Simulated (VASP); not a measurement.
# TaTi3 (I4/mmm) in VASP: single point with PBEsol

Aim: the single point of TaTi3 with PBEsol.

Everything below comes from runs of VASP 6.6.1. Logs are shortened: lines on timing, memory, paths and dates and some standing lists are left out, and cuts for length are marked.

**1. The cell of the first run**

It takes space group I4/mmm (No. 139, tetragonal). The conventional cell has a = 4.666 Å, b = 4.666 Å, c = 6.533 Å, α = 90.00°, β = 90.00°, γ = 90.00°. Ti (site symmetry -4m2) has 10 Ti at 2.85 to 3.30 Å and 4 Ta at 2.85 Å within 3.8 Å. Within 3.8 Å of Ti (site symmetry 4/mmm) lie 8 Ti at 2.85 Å and 6 Ta at 3.27 to 3.30 Å. Within 3.8 Å of Ta (site symmetry 4/mmm) lie 14 Ti at 2.85 to 3.30 Å.

**2. Single point, PBEsol**

INCAR

```
PREC = Accurate
ENCUT = 520
EDIFF = 1E-7
ISMEAR = -1
SIGMA = 0.1
LREAL = False
LASPH = True
NELM = 80
ALGO = Normal
ISIF = 2
LWAVE = False
LCHARG = False
GGA = PS
NBANDS = 32
```

KPOINTS

```
Automatic mesh
0
Gamma
  9 9 9
```

POSCAR

```
TaTi3
1.0
    0.0000000000      3.2991932800      3.2665280000
    3.2991932800      0.0000000000      3.2665280000
    3.2991932800      3.2991932800      0.0000000000
Ti Ta
3 1
Direct
    0.2500000000      0.2500000000      0.2500000000
    0.7500000000      0.7500000000      0.7500000000
    0.5000000000      0.5000000000      0.5000000000
    0.0000000000      0.0000000000      0.0000000000
```

Potentials or basis: VASP PAW PBE potentials, release 64 (Ti_sv, Ta_pv).

Launch:

```sh
$ cat potpaw_PBE.64/Ti_sv/POTCAR potpaw_PBE.64/Ta_pv/POTCAR > POTCAR
$ mpirun -np 1 vasp_std > vasp.out
```

OUTCAR:

```text
PREC = Accurate
   ENCUT = 520
   EDIFF = 1E-7
   ISMEAR = -1
   LREAL = False
   LASPH = True
   NELM = 80
   ISIF = 2
   GGA = PS

 ion  position               nearest neighbor table
   1  0.250  0.250  0.250-   4 2.85   4 2.85   4 2.85   3 2.85   3 2.85   3 2.85   4 2.85   3 2.85

   2  0.750  0.750  0.750-   3 2.85   3 2.85   3 2.85   4 2.85   4 2.85   4 2.85   4 2.85   3 2.85

   3  0.500  0.500  0.500-   1 2.85   1 2.85   1 2.85   2 2.85   2 2.85   2 2.85   2 2.85   1 2.85

   4  0.000  0.000  0.000-   2 2.85   2 2.85   2 2.85   1 2.85   1 2.85   1 2.85   2 2.85   1 2.85

  LATTYP: Found a body centered tetragonal cell.
 ALAT       =     4.6657638815
 C/A-ratio  =     1.4002114479

  Lattice vectors:

 A1 = (   0.0000000000,  -3.2991932800,  -3.2665280000)
 A2 = (   0.0000000000,   3.2991932800,  -3.2665280000)
 A3 = (   3.2991932800,   0.0000000000,   3.2665280000)

Analysis of symmetry for initial positions (statically):
=====================================================================
 Subroutine PRICEL returns:
 Original cell was already a primitive cell.

 Routine SETGRP: Setting up the symmetry group for a
 body centered tetragonal supercell.

 Subroutine GETGRP returns: Found 16 space group operations
 (whereof 16 operations were pure point group operations)
 out of a pool of 16 trial point group operations.

The static configuration has the point symmetry D_4h.

Analysis of symmetry for dynamics (positions and initial velocities):
=====================================================================
 Subroutine PRICEL returns:
 Original cell was already a primitive cell.

 Routine SETGRP: Setting up the symmetry group for a
 body centered tetragonal supercell.

 Subroutine GETGRP returns: Found 16 space group operations
 (whereof 16 operations were pure point group operations)
 out of a pool of 16 trial point group operations.

The dynamic configuration has the point symmetry D_4h.

 Subroutine INISYM returns: Found 16 space group operations
 (whereof 16 operations are pure point group operations),
 and found     1 'primitive' translations

----------------------------------------------------------------------------------------

                                     Primitive cell

  volume of cell :      71.1102

  direct lattice vectors                    reciprocal lattice vectors
     0.000000000  3.299193280  3.266528000    -0.151552200  0.151552200  0.153067722
     3.299193280  0.000000000  3.266528000     0.151552200 -0.151552200  0.153067722
     3.299193280  3.299193280  0.000000000     0.151552200  0.151552200 -0.153067722

  length of vectors
     4.642723497  4.642723497  4.665763881     0.263374004  0.263374004  0.263374004

  position of ions in fractional coordinates (direct lattice)
     0.250000000  0.250000000  0.250000000
     0.750000000  0.750000000  0.750000000
     0.500000000  0.500000000  0.500000000
     0.000000000  0.000000000  0.000000000

  ion indices of the primitive-cell ions
   primitive index   ion index
                 1           1
                 2           2
                 3           3
                 4           4

----------------------------------------------------------------------------------------

 KPOINTS: Automatic mesh

Automatic generation of k-mesh.
 Grid dimensions read from file:
 generate k-points for:    9    9    9

 Generating k-lattice:

  Cartesian coordinates                     Fractional coordinates (reciprocal lattice)
    -0.016839133  0.016839133  0.017007525     0.111111111  0.000000000  0.000000000
     0.016839133 -0.016839133  0.017007525     0.000000000  0.111111111  0.000000000
     0.016839133  0.016839133 -0.017007525     0.000000000  0.000000000  0.111111111

  Length of vectors
     0.029263778  0.029263778  0.029263778

  Shift w.r.t. Gamma in fractional coordinates (k-lattice)
     0.000000000  0.000000000  0.000000000

 Subroutine IBZKPT returns following result:
 ===========================================

 Found     75 irreducible k-points:

 Following reciprocal coordinates:
            Coordinates               Weight
  0.000000  0.000000  0.000000      1.000000
  0.111111  0.000000  0.000000      8.000000
  0.222222  0.000000  0.000000      8.000000
  0.333333  0.000000  0.000000      8.000000
  0.444444  0.000000  0.000000      8.000000
  0.111111  0.111111  0.000000      2.000000
[... 16 lines left out ...]
 -0.333333  0.333333  0.000000      4.000000
  0.444444  0.444444  0.000000      2.000000
 [... further k-points ...]
   k-points           NKPTS =     75   k-points in BZ     NKDIM =     75   number of bands    NBANDS=     32
   number of dos      NEDOS =    301   number of ions     NIONS =      4
   total plane-waves  NPLWV =  46656
   dimension x,y,z NGX =    36 NGY =   36 NGZ =   36
   dimension x,y,z NGXF=    72 NGYF=   72 NGZF=   72
   ions per type =               3   1
   NGX,Y,Z   is equivalent  to a cutoff of  12.89, 12.89, 12.83 a.u.
   NGXF,Y,Z  is equivalent  to a cutoff of  25.78, 25.78, 25.65 a.u.
 SYSTEM =  unknown system
   PREC   = accura    normal or accurate (medium, high low for compatibility)
   ISTART =      0    job   : 0-new  1-cont  2-samecut
   ICHARG =      2    charge: 1-file 2-atom 10-const
   ISPIN  =      1    spin polarized calculation?
   LNONCOLLINEAR =      F non collinear calculations
   LSORBIT =      F    spin-orbit coupling
   LASPH  =      T    aspherical Exc in radial PAW
   ENCUT  =  520.0 eV  38.22 Ry    6.18 a.u.   8.63  8.63  8.68*2*pi/ulx,y,z
   NELM   =     80;   NELMIN=  2; NELMDL= -5     # of ELM steps
   EDIFF  = 0.1E-06   stopping-criterion for ELM
   LREAL  =      F    real-space projection
   EDIFFG = 0.1E-05   stopping-criterion for IOM
   NSW    =      0    number of steps for IOM
   IBRION =     -1    ionic relax: 0-MD 1-quasi-New 2-CG
   NFREE  =      0    steps in history (QN), initial steepest desc. (CG)
   ISIF   =      2    stress and relaxation
   ISYM   =      2    0-nonsym 1-usesym 2-fastsym
   POTIM  = 0.5000    time-step for ionic-motion
   TEBEG  =    0.0;   TEEND  =   0.0 temperature during run
   PSTRESS=    0.0 pullay stress
   NELECT =      47.0000    total number of electrons
   NUPDOWN=      -1.0000    fix difference up-down
   EMIN   =  10.00;   EMAX   =-10.00  energy-range for DOS
   EFERMI =   0.00;   METHOD = LEGACY
   ISMEAR =    -1;   SIGMA  =   0.10  broadening in eV -4-tet -1-fermi 0-gaus
   EFERMI_NEDOS =   21; number of points for ismear=-14 and -15
   IALGO  =     38    algorithm
   IMIX   =      4    mixing-type and parameters
     AMIX     =   0.40;   BMIX     =  1.00
     AMIX_MAG =   1.60;   BMIX_MAG =  1.00
  volume/ion in A,a.u.               =      17.78       119.97
  Fermi-wavevector in a.u.,A,eV,Ry     =   1.426035  2.694815 27.668474  2.033576
  Thomas-Fermi vector in A             =   2.546355
   LORBIT       =      0    0 simple, 1 ext, 2 COOP (PROOUT), +10 PAW based schemes
   GGA     = PS    functional components
   LHFCALC =     F    Hartree Fock is set to
   AEXX    =    0.0000 exact exchange contribution
   IVDW    =     0    specifies the selected vdW correction
   LEPSILON=     F    determine dielectric tensor
   LRPA    =     F    only Hartree local field effects (RPA)
 non-spin polarized calculation
  energy-cutoff  :      520.00
  volume of cell :       71.11
 maximum number of plane-waves:      1936
   NGX = 17   NGY = 17   NGZ = 17

 number of electron      46.9999988 magnetization

 Free energy of the ion-electron system (eV)
  ---------------------------------------------------
  ext. energy  EPLUGINS =         0.00000000
  ---------------------------------------------------
  free energy    TOTEN  =       -37.25090562 eV

  energy without entropy =      -36.97237719  energy(sigma->0) =      -37.11164141

 E-fermi :   7.1526     XC(G=0): -11.8561

 val. band max:        7.1463696450   @ k =  -0.3333   0.2222   0.1111
 cond. band min:       7.1538016458   @ k =  -0.4444   0.2222   0.0000
 fundamental gap:      0.0074320008
 Fermi energy:         7.1526137429

 k-point     1 :       0.0000    0.0000    0.0000
  band No.  band energies     occupation
      1     -49.2299      2.00000
      2     -48.9486      2.00000
      3     -48.9415      2.00000
      4     -26.5675      2.00000
      5     -26.5675      2.00000
      6     -26.5657      2.00000
[... 24 lines left out ...]
     31      10.3243      0.00000
     32      11.2146      0.00000

 k-point     2 :       0.1111    0.0000    0.0000
  band No.  band energies     occupation
      1     -49.2282      2.00000
      2     -48.9495      2.00000
      3     -48.9423      2.00000
      4     -26.5696      2.00000
      5     -26.5689      2.00000
      6     -26.5674      2.00000
[... 24 lines left out ...]
     31      10.3053      0.00000
     32      10.8320      0.00000

 k-point     3 :       0.2222    0.0000    0.0000
  band No.  band energies     occupation
      1     -49.2237      2.00000
      2     -48.9518      2.00000
      3     -48.9447      2.00000
      4     -26.5749      2.00000
      5     -26.5734      2.00000
      6     -26.5700      2.00000
[... 24 lines left out ...]
     31      10.2129      0.00000
     32      10.2465      0.00000

 k-point     4 :       0.3333    0.0000    0.0000
  band No.  band energies     occupation
      1     -49.2185      2.00000
      2     -48.9542      2.00000
      3     -48.9478      2.00000
      4     -26.5808      2.00000
      5     -26.5790      2.00000
      6     -26.5694      2.00000
[... 24 lines left out ...]
     31      10.1245      0.00000
     32      10.1606      0.00000

 k-point     5 :       0.4444    0.0000    0.0000
  band No.  band energies     occupation
      1     -49.2151      2.00000
      2     -48.9555      2.00000
      3     -48.9502      2.00000
      4     -26.5846      2.00000
      5     -26.5826      2.00000
      6     -26.5665      2.00000
[... 584 lines left out ...]
     31       9.7932      0.00000
     32       9.9094      0.00000

 k-point    22 :      -0.4444    0.3333    0.0000
  band No.  band energies     occupation
      1     -49.2101      2.00000
      2     -48.9575      2.00000
      3     -48.9533      2.00000
      4     -26.6114      2.00000
      5     -26.6023      2.00000
      6     -26.5586      2.00000
[... 24 lines left out ...]
     31       9.8497      0.00000
     32      10.0822      0.00000

 k-point    23 :      -0.3333    0.3333    0.0000
  band No.  band energies     occupation
      1     -49.2107      2.00000
      2     -48.9552      2.00000
      3     -48.9550      2.00000
      4     -26.6029      2.00000
      5     -26.5884      2.00000
      6     -26.5726      2.00000
[... 24 lines left out ...]
     31       9.7791      0.00000
     32      10.3076      0.00000

 k-point    24 :       0.4444    0.4444    0.0000
  band No.  band energies     occupation
      1     -49.2100      2.00000
      2     -48.9596      2.00000
      3     -48.9514      2.00000
      4     -26.6206      2.00000
      5     -26.6206      2.00000
      6     -26.5428      2.00000
[... 24 lines left out ...]
     31       9.7234      0.00000
     32       9.8345      0.00000

 [... further k-points ...]
[... 5 lines left out ...]
  --------------------------------------------------------------------------------------
  -------------------------------------------------------------------------------------
  Total       -3.3127735     -3.3127735     -3.2693935      0.0000000     -0.0000000      0.0000000
  in kB      -74.6397927    -74.6397927    -73.6624024      0.0000000     -0.0000000      0.0000000
  external PRESSURE =     -74.3139959 kB  Pullay stress =       0.0000000 kB

 VOLUME and BASIS-vectors are now :
 -----------------------------------------------------------------------------
  energy-cutoff  :      520.00
  volume of cell :       71.11
      direct lattice vectors                 reciprocal lattice vectors
     0.000000000  3.299193280  3.266528000    -0.151552200  0.151552200  0.153067722
     3.299193280  0.000000000  3.266528000     0.151552200 -0.151552200  0.153067722
     3.299193280  3.299193280  0.000000000     0.151552200  0.151552200 -0.153067722

 POSITION                                       TOTAL-FORCE (eV/Angst)
 -----------------------------------------------------------------------------------
      1.64960      1.64960      1.63326        -0.000000     -0.000000      0.000000
      4.94879      4.94879      4.89979         0.000000      0.000000     -0.000000
      3.29919      3.29919      3.26653         0.000000     -0.000000     -0.000000
      0.00000      0.00000      0.00000         0.000000     -0.000000     -0.000000
 -----------------------------------------------------------------------------------
    total drift:                                0.000000      0.000000      0.000000

  FREE ENERGIE OF THE ION-ELECTRON SYSTEM (eV)
  ---------------------------------------------------
  free  energy   TOTEN  =       -37.2509056242 eV

  energy  without entropy=      -36.9723771890  energy(sigma->0) =      -37.11164141
```

Wall time 5.2 min (1 thread of AMD EPYC 7R13 (Zen 3), shared host); peak memory 0.27 GiB.

What came out:

```yaml
Free_energy: -37.2509 eV
Pressure: -7.4 GPa
Band_gap_on_the_k_mesh: zero (an odd number of electrons rules out a gap without spin polarisation)
```

Caveat: the cell stands under tension; the PAW data sets were made with another functional, which shifts forces and pressure a little; spin-orbit coupling is left out, which moves the levels of the heavy elements.
